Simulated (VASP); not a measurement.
Set up this calculation in VASP 6.6.1, as the native input.

- Task: single point
- Functional: PBE
- Potentials or basis: VASP PAW PBE potentials, release 64 (W_sv)
- Cutoff: 500 eV
- k mesh: 3 × 3 × 3
- Occupations: fermi-dirac, width 0.5 eV
- Spin: no spin polarisation
- Dipole correction: no
- Further INCAR settings: ALGO = Normal; EDIFF = 1e-06; NBANDS = 126

The structure of W lies in POSCAR:

```
W
1.0
    6.3864156860      0.0000000000      0.0000000000
    0.0000000000      6.3864156860      0.0000000000
    0.0000000000      0.0000000000      6.3864156860
W
16
Direct
    0.0000000000      0.0000000000      0.0000000000
    0.2500000000      0.2500000000      0.2500000000
    0.0000000000      0.0000000000      0.5000000000
    0.2500000000      0.2500000000      0.7500000000
    0.0000000000      0.5000000000      0.0000000000
    0.2500000000      0.7500000000      0.2500000000
    0.0000000000      0.5000000000      0.5000000000
    0.2500000000      0.7500000000      0.7500000000
    0.5000000000      0.0000000000      0.0000000000
    0.7500000000      0.2500000000      0.2500000000
    0.5000000000      0.0000000000      0.5000000000
    0.7500000000      0.2500000000      0.7500000000
    0.5000000000      0.5000000000      0.0000000000
    0.7500000000      0.7500000000      0.2500000000
    0.5000000000      0.5000000000      0.5000000000
    0.7500000000      0.7500000000      0.7500000000
```

One way to write it, as run:

INCAR

```
SYSTEM = W
PREC = Accurate
ENCUT = 500
EDIFF = 1E-6
ISMEAR = -1
SIGMA = 0.5
LREAL = .False.
LASPH = .True.
NELM = 120
ALGO = Normal
ISIF = 2
LWAVE = .False.
LCHARG = .False.
GGA = PE
NBANDS = 126
GGA_COMPAT = .False.
```

KPOINTS

```
Automatic mesh
0
Gamma
  3 3 3
  0 0 0
```

Potentials or basis: VASP PAW PBE potentials, release 64 (W_sv).

Command:

```sh
$ cat potpaw_PBE.64/W_sv/POTCAR > POTCAR
$ mpirun -np 1 vasp_std > vasp.out
```

It gave:

```
Pressure               : 0.0 GPa
Band gap on the k mesh : zero (bands 112 and 113 overlap by 0.06 eV)
```

Caveat: the highest band is partly filled, so the run has too few bands; so wide a smearing shifts energies and pressures; spin-orbit coupling is left out, which moves the levels of the heavy elements.

Run time: 5.7 min on 1 thread of Intel(R) Xeon(R) Processor (Emerald Rapids), with other jobs on the host, peak memory 0.37 GiB.
